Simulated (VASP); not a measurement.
## TbSI: equation of state with PBE

Crystal: TbSI.

```xyz
3
Lattice="4.5550 0.0000 0.0000 -2.2775 3.9448 0.0000 0.0000 0.0000 5.1160" Properties=species:S:1:pos:R:3 pbc="T T T"
Tb    0.0000    0.0000    0.0000
I     2.2775    1.3149    2.5580
S     0.0000    2.6298    0.0000
```

The cell comes from a database or a generator and needn't be the stable form of this composition.

- Program: VASP 6.6.1
- Task: equation of state
- Functional: PBE
- Potentials or basis: VASP PAW PBE potentials, release 64 (Tb, I, S)
- Cutoff: 520 eV
- k mesh: 7 × 7 × 5
- Occupations: fermi-dirac, width 0.05 eV
- Spin: collinear spin, ferromagnetic start
- Starting moments: [6.0, 0.0, 0.0] μB

```yaml
Equilibrium_volume: 30.89 Å³/atom
Bulk_modulus_at_fixed_shape_and_positions: 44 GPa
Pressure_derivative_of_the_bulk_modulus: 4.3
```

Energy against volume, from the lowest point:
```
volume (Å³/atom)  energy (meV/atom)
          28.804              21.52
          29.417              10.20
          30.029               3.17
          30.642               0.00
          31.255               0.30
          31.868               3.73
          32.481               9.96
```

All runs of the series together: 29 min on 1 thread of Intel(R) Xeon(R) 6975P-C (Granite Rapids), with other jobs on the host.

Caveat: the magnetic or orbital state may not be the lowest; the cell was scaled at fixed shape and fractional positions, which overstates the stiffness of a crystal with free parameters, most of all of layers and chains; without U or exact exchange the f levels are misplaced, which can close gaps and shift moments and volumes. The state reached can hang on the start; a lower one may exist.
